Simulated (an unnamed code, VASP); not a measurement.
# Al16B15PbO48 (Pb_B) in two plane-wave programs, part 2 of 2

Aim: how closely do two programs agree when they are given the same cell, functional and k mesh? The cell is taken from a series of runs on this material, whose earlier steps may have relaxed, scaled, displaced or heated it; both programs get it as it stands.

VASP 6.6.1 and the unnamed code.

So far. Step 2 (VASP: single point, HSE06): The run ends at a pressure of 9.41 GPa, with forces up to 0.10 eV/Å.

**3. The unnamed code: single point, HSE06**

Level of this step: the unnamed code beside VASP: Kohn-Sham DFT, plane waves, HSE06 (unnamed code).

The unnamed code runs on its default PAW (the set named soft_2) files.

The same cell, functional and mesh now go to the unnamed code.

Input file input.yaml:

```yaml
crystal:
  checkpoint: "../qm1.hrelax.run"
  host: checkpoint
total_charge: -1
basis:
  ecutwfc: 420
  xc_grid: 2
hamiltonian:
  xc: hse06
kpoints:
  mp_grid: { grid: [1, 1, 1], shift: [0.25, 0.25, 0.25] }
scf:
  occupations: { method: fixed }
  max_iter: 100
output:
  forces: true
  charged_corrections:
    epsilon: [3.35, 3.35, 3.06]
    static_epsilon: [8.63, 8.63, 8.51]
    defect_position: [0.625, 0.625, 0.125]
  eigenvalues: true
checkpoint:
  read: "../qm1.hrelax.run"
  write: "../qm1.hybq.run"
  compress: false
  write_wavefunctions: false
  write_every: 100000
```

Run with:

```
$ dft run input.yaml --threads 32 --pin off --max-ram 84787MiB --backend cuda --events-out ev --progress --plain --runs-dir out --max-vram 78GiB
```

Numbers of over 12 decimals in the logs are rounded to 6 here.

Output:

```text
Warning: kpoints.mp_grid.shift: disabling space-group detection — at a shift other than 0 and half a step a hybrid functional's run that is held to the crystal's symmetry can end above its lowest state, and by default nothing tells of it, so the full k-mesh is solved, and no spatial operation symmetrises the density, except that the density of a phonon batch's undisplaced supercell is averaged over the supercell's ow
crystal.checkpoint: the structure is that of <dir>, a `relax` run, at its step 6: its result, under hse06 at a charge of -1 e; 80 atoms read, 0 with a starting moment; crystal.structure_sha256 for this input is
exact exchange: scf.exx.singularity resolves to wigner_seitz, which cuts the screened interaction at the faces of the exchange supercell's Wigner-Seitz cell, so that each pair interacts once, at the shortest of its separations (the periodic images that this leaves out come, for a point-like exchange hole, to about 0.025 eV on a filled level). The cut falls within the interaction's reach, and what an exchange supercel
Engine: dft, aarch64-unknown-linux-gnu
Pseudopotentials: kind: paw
Pseudopotential: Al, paw, valence charge 3, recommended cutoff 420 eV (normal), Al.paw
Pseudopotential: B, paw, valence charge 3, recommended cutoff 420 eV (normal), B.paw
Pseudopotential: O, paw, valence charge 6, recommended cutoff 420 eV (normal), O.paw
Pseudopotential: Pb, paw, valence charge 14, recommended cutoff 420 eV (normal), Pb.paw
Functional definition: HSE06
  parameter a = 0.25
  parameter omega = 0.11/bohr
  exchange = pbe_x - a*pbe_x_sr(omega) + a*exact_x_sr(omega)
  correlation = pbe_c
davidson cushion auto → on  (no smearing: the cushion is to keep the highest requested band from converging to the state above it; pin scf.eigensolver.cushion to override)
device memory: the entry about to start is reckoned to put 3.4 GiB on a device that reports 176.4 GiB free (of which the cap on the GPU budget leaves the run 78.0 GiB)
GPU FFT provider: cuFFT
GPU libraries: cuBLAS 13.8.1, cuFFT 12.4.0, cuSOLVER 12.3.2
GPU matrix products: emulated (plane waves: as basis.precision tells), large ones in fixed point in workspaces of 1.00 GiB
Crystal: 80 atoms, lattice volume = 635.403 Å³
Basis set: ecut = 420 eV, 12439 PW (Γ), exchange–correlation on 144×144×144 points (8 copies of the dense FFT grid, shifted against one another)
Bands: 278, of which v1, the nominal top of the filled ones, is band 198 counted from 1 (197 counted from 0)
Symmetry: 1 space group operations
k-points: 1
Non-local potential: Al, projectors of the file, l = 0: 2, l = 1: 2, l = 2: 1
Non-local potential: B, projectors of the file, l = 0: 2, l = 1: 2, l = 2: 1
Non-local potential: O, projectors of the file, l = 0: 2, l = 1: 2, l = 2: 1
Non-local potential: Pb, projectors of the file, l = 0: 2, l = 1: 2, l = 2: 2, l = 3: 2
PAW form: soft (Blöchl's): semilocal exchange-correlation on the pseudo side does not see the compensation charge
PAW frozen core: Al, regenerated for the run's functional, and the local potential with it (the file was generated under x = pbe(κ = 0.804, μ = 0.219515), c = pbe(β = 0.066725))
PAW frozen core: B, regenerated for the run's functional, and the local potential with it (the file was generated under x = pbe(κ = 0.804, μ = 0.219515), c = pbe(β = 0.066725))
PAW frozen core: O, regenerated for the run's functional, and the local potential with it (the file was generated under x = pbe(κ = 0.804, μ = 0.219515), c = pbe(β = 0.066725))
PAW frozen core: Pb, regenerated for the run's functional, and the local potential with it (the file was generated under x = pbe(κ = 0.804, μ = 0.219515), c = pbe(β = 0.066725))
PAW one-centre angular grid: Al, 110 points (default); XC on 64 Gauss nodes
PAW one-centre angular grid: B, 110 points (default); XC on 64 Gauss nodes
PAW one-centre angular grid: O, 110 points (default); XC on 96 Gauss nodes
PAW one-centre angular grid: Pb, 590 points (default); XC on 64 Gauss nodes
Initial density: read from a saved state, or passed on in memory by an earlier SCF of this step, an earlier step, the calling program or the single point that the run made first
Stability of the state it starts from, as read at its close in the unpolarized treatment: not read, because the functional holds exact exchange (a hybrid, or Hartree-Fock), whose exchange loop this test does not read (fock_operator)
Initial wavefunctions: pseudopotential atomic-orbital guess — the wavefunctions supplied were not used: wavefunction packing (Γ-real/complex/spinor) differs
GPU buffer pool allocated for 373248 grid points (all kernels)
GPU transforms: local potential and band sums: pruned to the plane-wave sphere, on 72×72×72
Functional: x = pbe(κ = 0.804, μ = 0.219515), c = pbe(β = 0.066725), warm-up for x = pbe(κ = 0.804, μ = 0.219515) + 0.25 (exact − pbe) at short range (hse, ω = 0.207870 Å⁻¹), c = pbe(β = 0.066725); HSE06 as pw.x's `hse` composes it (authors' and Libxc's form: `xc: wpbeh`)
iter 1 solved again at ethr=1.03e-4 eV; its pass at ethr=1.00e-1 eV (dr2=4.07e-1 eV) is discarded
SCF iter   1: F=—  HF=-50155.883370 eV  |Δ(HF+E_count)|=         —  Δρ=9.53e-3  dr2=3.94e-1  Hψ=2152
preconditioner: auto → none  [insulator: Δε(μ)=3.591 eV  Ē_g=17.974 eV  n_scr=180 (ndim 8)  ℏωp=29.3 eV  f_vac=0.000]
[...]
SCF iter   4: F=—  HF=-50164.732788 eV  |Δ(HF+E_count)|=   1.67e-3  Δρ=1.48e-4  dr2=2.34e-4  Hψ=850
SCF iter   5: F=—  HF=-50164.734192 eV  |Δ(HF+E_count)|=   1.40e-3  Δρ=1.30e-4  dr2=9.28e-5  Hψ=1116
SCF iter   6: F=-50164.734167 eV  HF=-50164.734170 eV  |Δ(HF+E_count)|=   2.21e-5  Δρ=4.27e-5  dr2=9.51e-6  Hψ=728
SCF 2 stopped early in 6 iterations: F = -50164.734167 eV  dr2 = 9.51e-6
  Residual-converged pass: ⟨swp⟩=4.0  Hψ=753  notcnv=0  max |occ|·‖R‖ = 5.7e-6 eV (tolerance 6.7e-6 eV)  dr2=9.60e-6  dr2_onsite=4.87e-7  max |Δocc| = 0.0e0
hybrid outer 1: dexx = +1.447e-1 eV, tail = 1.48e-4 eV
GPU FFT provider: cuFFT
GPU libraries: cuBLAS 13.8.1, cuFFT 12.4.0, cuSOLVER 12.3.2
GPU matrix products: emulated (plane waves: as basis.precision tells), large ones in fixed point in workspaces of 1.00 GiB
GPU buffer pool allocated for 373248 grid points (all kernels)
GPU transforms: local potential and band sums: pruned to the plane-wave sphere, on 72×72×72
Exchange kernel: α = 0.2500, screened, ω = 0.2079 Å⁻¹, Wigner–Seitz truncation, v(0) = 832.2294 eV·Å³, q-mesh 1×1×1, nearest image of the exchange supercell L = 8.95 Å, pair-density grid 45×45×45, without the augmentation charges, whose exchange is taken in its separable form (sized by the pseudopotential files, 50×50×72 at the most)
Frozen-core exchange: fock
SCF iter   1: F=—  HF=-50164.733200 eV  |Δ(HF+E_count)|=         —  Δρ=4.37e-5  dr2=9.02e-6  Hψ=760
preconditioner: auto → none  [insulator: Δε(μ)=5.041 eV  Ē_g=20.624 eV  n_scr=180 (ndim 8)  ℏωp=29.3 eV  f_vac=0.000]
SCF iter   2: F=—  HF=-50164.733198 eV  |Δ(HF+E_count)|=   1.45e-6  Δρ=1.43e-5  dr2=4.40e-7  Hψ=855
SCF iter   3: F=—  HF=-50164.733200 eV  |Δ(HF+E_count)|=   1.53e-6  Δρ=7.72e-6  dr2=1.97e-7  Hψ=1058
SCF iter   4: F=-50164.733200 eV  HF=-50164.733200 eV  |Δ(HF+E_count)|=   1.65e-8  Δρ=1.90e-6  dr2=2.10e-8  Hψ=766
SCF 3 converged in 4 iterations: F = -50164.733200 eV  dr2 = 2.10e-8
  Residual-converged pass: ⟨swp⟩=3.0  Hψ=560  notcnv=0  max |occ|·‖R‖ = 2.5e-6 eV (tolerance 2.8e-6 eV)  dr2=2.15e-8  dr2_onsite=8.67e-10  max |Δocc| = 0.0e0
hybrid outer 2: dexx = +1.601e-6 eV, tail = 6.58e-8 eV, Δε = 2.41e-3 eV (about 5.39e-5 eV left of the loop's levels), ΔF = 1.38e-2 eV/Å (tail 1.51e-3)
GPU FFT provider: cuFFT
GPU libraries: cuBLAS 13.8.1, cuFFT 12.4.0, cuSOLVER 12.3.2
GPU matrix products: emulated (plane waves: as basis.precision tells), large ones in fixed point in workspaces of 1.00 GiB
GPU buffer pool allocated for 373248 grid points (all kernels)
GPU transforms: local potential and band sums: pruned to the plane-wave sphere, on 72×72×72
Exchange kernel: α = 0.2500, screened, ω = 0.2079 Å⁻¹, Wigner–Seitz truncation, v(0) = 832.2294 eV·Å³, q-mesh 1×1×1, nearest image of the exchange supercell L = 8.95 Å, pair-density grid 45×45×45, without the augmentation charges, whose exchange is taken in its separable form (sized by the pseudopotential files, 50×50×72 at the most)
Frozen-core exchange: fock
SCF iter   1: F=—  HF=-50164.733200 eV  |Δ(HF+E_count)|=         —  Δρ=2.21e-6  dr2=2.15e-8  Hψ=786
SCF iter   2: F=—  HF=-50164.733200 eV  |Δ(HF+E_count)|=   1.10e-9  Δρ=1.10e-6  dr2=6.00e-9  Hψ=822
SCF iter   3: F=-50164.733200 eV  HF=-50164.733200 eV  |Δ(HF+E_count)|=  8.95e-10  Δρ=4.63e-7  dr2=5.80e-10 sched 1.42e-12)  Hψ=634
SCF 4 converged in 3 iterations: F = -50164.733200 eV  dr2 = 5.80e-10
  Residual-converged pass: ⟨swp⟩=3.0  Hψ=533  notcnv=0  max |occ|·‖R‖ = 9.4e-7 eV (tolerance 1.2e-6 eV)  dr2=5.83e-10  dr2_onsite=3.66e-11  max |Δocc| = 0.0e0
hybrid outer 3: dexx = +1.370e-9 eV, tail = 1.24e-9 eV, Δε = 3.48e-5 eV (about 6.24e-6 eV left of the loop's levels), ΔF = 1.66e-4 eV/Å (tail 2.55e-4)
hybrid SCF converged: 3 outer / 13 inner (+5 warm-up), last move |dexx| = 1.37e-9 eV, tail = 1.24e-9 eV
Stability not checked: this state was not tested for a lower state beside it, because the functional holds exact exchange (a hybrid, or Hartree-Fock), whose exchange loop this test does not read (fock_operator; see scf.lower_state_search)
Free energy (F): -50164.733200 eV
Frozen-core exchange: fock
Harris-Foulkes:  -50164.733200 eV  (|F-HF|=2.62e-10)
Internal energy: -50164.733200 eV  (E = F + TS)
E sigma→0 (E₀):  -50164.733200 eV
Fermi energy:    9.353865 eV
--- Per-component energies (eV) ---
  E_band       = -557.744500
  E_kinetic    = 10128.090724
  E_local      = -17350.287475  (includes V_loc(G=0)·N_el)
  E_nonlocal   = 2932.322099
  E_hartree    = 6233.643526
  E_xc         = -3978.064949
  E_vxc        = -4609.368213  (∫ρ·V_xc dr)
  E_exx        = -1139.263082  (= α·E_x^exact, valence–valence)
  E_paw        = -26535.522453  (= ΣΔE_a)
  E_vpaw       = -1847.384844  (= ΣTr[D̂ρ^β])
  E_aug_tail   = 0.122019  (compensation charges beyond the density's cutoff)
  E_ewald      = -20453.918931
  E_core_change = -1.854679  (= ΣΔE_core)
  E_smearing   = -0.000000  (= −TS)
  E_closure    = 0.000002  (closes the sum)
  E_deformation_potential = -17.730812  (in the stress; not in F)
  Σ components = -50164.733200   (vs F -50164.733200, Δ=-7.28e-12)
--- Forces (eV/Å), atoms counted from 1 ---
  atom   1  Al     0.00485313    -0.01461116     0.00345602
  atom   2  Al    -0.00515471     0.01168828     0.00241010
  atom   3  B     -0.00539972    -0.00431881    -0.00250851
  atom   4  B     -0.00095530    -0.00828305    -0.03377665
  atom   5  O      0.00365140    -0.00765011    -0.00149737
  atom   6  O      0.00019307    -0.00394161     0.00469185
  [... 74 more lines of this table ...]
  max |Σ_I F_I| component: 8.67e-5 eV/Å
--- Charged-cell corrections in eV (Makov–Payne, q = -1.000 e, ε = [3.350, 3.350, 3.060] of the electrons, [8.630, 8.630, 8.510] with the ions) ---
  F (periodic)     = -50164.733200  (uncorrected; the corrections below are reported, never added to it)
  E_corr1          = +0.733968  (monopole, q²α_M/2ε̄L, of the cell on which ε is isotropic)
  F Makov-Payne    = n/a  (the rows are of the electrons' constant alone; dft place-levels tells what screens the charge)
  no potential alignment in this run, which stands beside a crystal: run the host's input off dft write-host-input, and read the two finished runs by dft place-levels (neither reads a slab, a wire or a sheet, whose cell leaves a vacuum)
--- Band table (eV) ---
  k-point 0: bands = ["-15.6656", "-15.2609", "-14.7921", "-14.6405", "-14.5778", "-14.5594", "-14.5256", "-14.5031", "-14.4371", "-14.3204", "-14.2995", "-14.2537", "-14.0254", "-13.9840", "-13.9324"
```

Elapsed: 6.6 s, on 1 × NVIDIA GB200 (shared by up to 2 runs) with 32 threads of Arm Neoverse V2, shared host; peak memory 1.8 GiB.

**4. Differences**

Known differences besides the potentials themselves: exact exchange at q = 0 is treated differently, which shows on coarse meshes; VASP keeps PBE cores, the unnamed code makes them for the functional; fixed occupations in the unnamed code, narrow Gaussian smearing in VASP; the cutoff is 420 eV in the unnamed code and 520 eV in VASP (PREC = Accurate, projectors in real space); VASP takes a coarser grid for exact exchange (PRECFOCK = Fast); VASP's log warns that its k mesh lacks the lattice's symmetry, so the two programs may sample other points. Total energies have different zeros and are not compared.

Both answers:

```
              quantity  unnamed  VASP  difference
gap on the k mesh (eV)   5.041  5.016      +0.025
```

Forces on 8 of the 80 atoms, those with the largest forces and the largest differences (eV/Å; atoms numbered as in POSCAR):

```
atom         unnamed x, y, z            VASP x, y, z
 O32   0.004, -0.008, -0.001   0.042, -0.078, -0.003
 O34  -0.009, -0.001, -0.001  -0.059, -0.076, -0.009
 O53   -0.006, 0.012, -0.001   -0.052, 0.086, -0.004
 O57     0.007, 0.002, 0.001   -0.086, -0.003, 0.001
 O66   0.008, -0.001, -0.003   0.097, -0.003, -0.007
 O69   -0.009, 0.002, -0.001   -0.093, 0.003, -0.001
 O76   -0.004, 0.001, -0.006   -0.048, -0.078, 0.000
Pb80    0.015, -0.022, 0.023    0.039, -0.066, 0.067
```

The forces differ by 36 meV/Å r.m.s., where the r.m.s. force is 0.008 eV/Å in the unnamed code and 0.037 eV/Å in VASP: the atoms lie near their places of rest in the unnamed code, so a percentage would say little (all taken over all components). A gap on the mesh is an upper bound, since the band edges may lie between its points; neither run holds spin-orbit coupling, which can move the band edges of a compound of Pb. VASP's last cycles still show a density residual of 2e-02, so its state may not be settled. The cell carries a charge of -1 e against a uniform background, so its pressure also hangs on how the neutralising background is counted, and in a defect's cell a gap may be the spacing between its levels.

**5. Summary of results**

```json
{"r.m.s. force difference (single point, HSE06)": "36 meV/Å"}
```

What this shows: The r.m.s. force difference is 36 meV/Å (single point, HSE06), beyond the 12 meV/Å picked in this series as the mark of a large difference. What causes the difference of the single point, HSE06 pair stays open here. How closely two codes agree says nothing of how well the functional describes the real material.

[Lines on the potential files, build, host, timing and source positions are cut from VASP's logs without a mark.]

[Logs are printed without paths, hosts, clocks, repeated set-up lines and the standing remarks that a program may print on its own settings, such as how far it seeks lower states.]

[Hosts, paths, dates, database ids (printed as entryN), source tags and the programs' standing remarks are cut or masked in the printed files.]

[VASP runs that did not converge can be left out without a line of their own.]
